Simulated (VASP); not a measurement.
## HfPbO3: electronic free energy of the static lattice less the lowest against volume, fitted and tested on a withheld row

System: HfPbO3, 1 Hf, 1 Pb and 3 O in the cell, space group Pm-3m. From the study “A VASP study of HfPbO3 (optB86b-vdW): structure first, properties next”.

Method: optB86b-vdW; plane waves and PAW (Hf_pv, Pb_d, O) (VASP 6.6.1). Settings shared by all rows: PAW datasets (Hf_pv, Pb_d, O), PAW release PBE 64, 6×6×6 k-mesh, ENCUT 520 eV, ISMEAR 0, SIGMA 0.05 eV. Spin-orbit coupling is left out, and with elements this heavy it would split and shift bands near the edges, and it can change the kind of a small gap. No search among competing phases was made, and a listed structure need not be the one stable at ambient conditions. All values are for a static lattice at zero temperature.

Each row is one run; the cell is scaled evenly and the fractional positions agree within 0.0002.

Computed values, one withheld:

```csv
volume (Å³/atom),electronic free energy of the static lattice less the lowest (meV/atom)
13.227,32.02
13.509,?
13.79,3.51
14.071,0.00
14.353,2.67
14.634,10.91
14.916,24.12
```

What electronic free energy of the static lattice less the lowest should the row at volume = 13.509 Å³/atom hold? Fit a suitable law to the other rows.

**Law.** Energy against volume follows the Birch–Murnaghan form, which is a polynomial in the Eulerian strain: third order, a cubic in t = (V/14.071)^(−2/3) − 1. In symbols, E = c0 + c1 t + c2 t² + c3 t³, with electronic free energy of the static lattice less the lowest in meV/atom.

**Fit.** Least squares on 6 rows gives c0 = 8.5967e-4, c1 = 23.2525, c2 = 17349.2 and c3 = 3916.14.

```csv
volume (Å³/atom),t,computed,fit,computed − fit
13.227,0.042099,32.02,32.021,-0.001
13.79,0.013539,3.51,3.506,0.004
14.071,0,0.00,0.001,-0.001
14.353,-0.013142,2.67,2.683,-0.013
14.634,-0.025815,10.91,10.895,0.015
14.916,-0.038133,24.12,24.125,-0.005
```

The slope vanishes at t = -6.70e-4, so the minimum lies at V = 14.071 × (1 + t)^(−3/2) = 14.09 Å³/atom. There B = V d²E/dV² = (4/9)(1 + t)² (d²E/dt²) / V = 175 GPa.

**Prediction.** At volume = 13.509 Å³/atom, t = 0.027546, so the law predicts 13.887 meV/atom. The computed value is 13.92 meV/atom, 0.033 above the prediction. The row lies between fitted rows, so this is an interpolation. The miss is 3.9 times the rms residual of the fit, 0.008.

Wall times in the study that this comes from, which may hold more runs than are used here (VASP, SCF, optB86b-vdW, HfPbO3, 5 atoms, k-mesh 6×6×6, cutoff 520 eV): 7 runs, 34 to 59 s each, on 4 MPI ranks of Intel Xeon Platinum 8488C (Sapphire Rapids), shared host.

[Lines on the potential files, build, host, timing and source positions are cut from VASP's logs without a mark.]

[Logs are printed without paths, hosts, clocks, repeated set-up lines and the standing remarks that a program may print on its own settings, such as how far it seeks lower states.]

[Hosts, paths, dates, database ids (printed as entryN), source tags and the programs' standing remarks are cut or masked in the printed files.]

[A measured line is paired with the nearest computed mode of its activity, which favours agreement.]

[In band tables of VASP the shares of atoms and orbitals are scaled to a sum of 1 inside the atoms' spheres.]
